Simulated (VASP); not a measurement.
Set up this calculation in VASP 6.6.1, as the native input.

| Property | Result |
| --- | --- |
| Task | single point |
| Functional | PBEsol |
| Potentials or basis | VASP PAW PBE potentials, release 64 (P, Ir) |
| Cutoff | 520 eV |
| k mesh | 6 × 6 × 4 |
| Occupations | gaussian, width 0.1 eV |
| Spin | no spin polarisation |
| Dipole correction | no |
| Further INCAR settings | ALGO = Fast; EDIFF = 1e-06; NBANDS = 22 |

The structure of PIr lies in POSCAR:

```
PIr
1.0
    3.8602862892      0.0000000000      0.0000000000
   -1.9301431447      3.3431059923      0.0000000000
    0.0000000000      0.0000000000      6.5527877267
P Ir
2 2
Direct
    0.6666666700      0.3333333300      0.5031030000
    0.3333333300      0.6666666700      0.0031030000
    0.6666666700      0.3333333300      0.8718990000
    0.3333333300      0.6666666700      0.3718990000
```

The cell comes from a database or a generator and needn't be the stable form of this composition.

The cell isn't the ideal one: Pt replaced by Ir, lengths x 1.012, strained and moved within the space group.

The input as run:

INCAR

```
PREC = Accurate
ENCUT = 520
EDIFF = 1E-6
ISMEAR = 0
SIGMA = 0.1
LREAL = F
LASPH = T
NELM = 100
ALGO = Fast
ISIF = 2
LWAVE = F
LCHARG = F
GGA = PS
NBANDS = 22
```

KPOINTS

```
Automatic mesh
0
Gamma
  6 6 4
```

Potentials or basis: VASP PAW PBE potentials, release 64 (P, Ir).

Run with:

```console
$ cat potpaw_PBE.64/P/POTCAR potpaw_PBE.64/Ir/POTCAR > POTCAR
$ mpirun -np 1 vasp_std > vasp.out
```

Results of the run:

* Pressure: -21.1 GPa
* Largest force: 0.099 eV/Å
* Band gap on the k mesh: none (metal or under the smearing width)

Caveat: so large a pressure means that the cell lies far from this level's equilibrium, or that cutoff or potentials fall short; the potentials were made for another functional, which shifts forces and pressure.

Wall time 48 s on 1 thread of Intel(R) Xeon(R) Platinum 8488C (Sapphire Rapids), with other jobs on the host, peak memory 0.22 GiB.
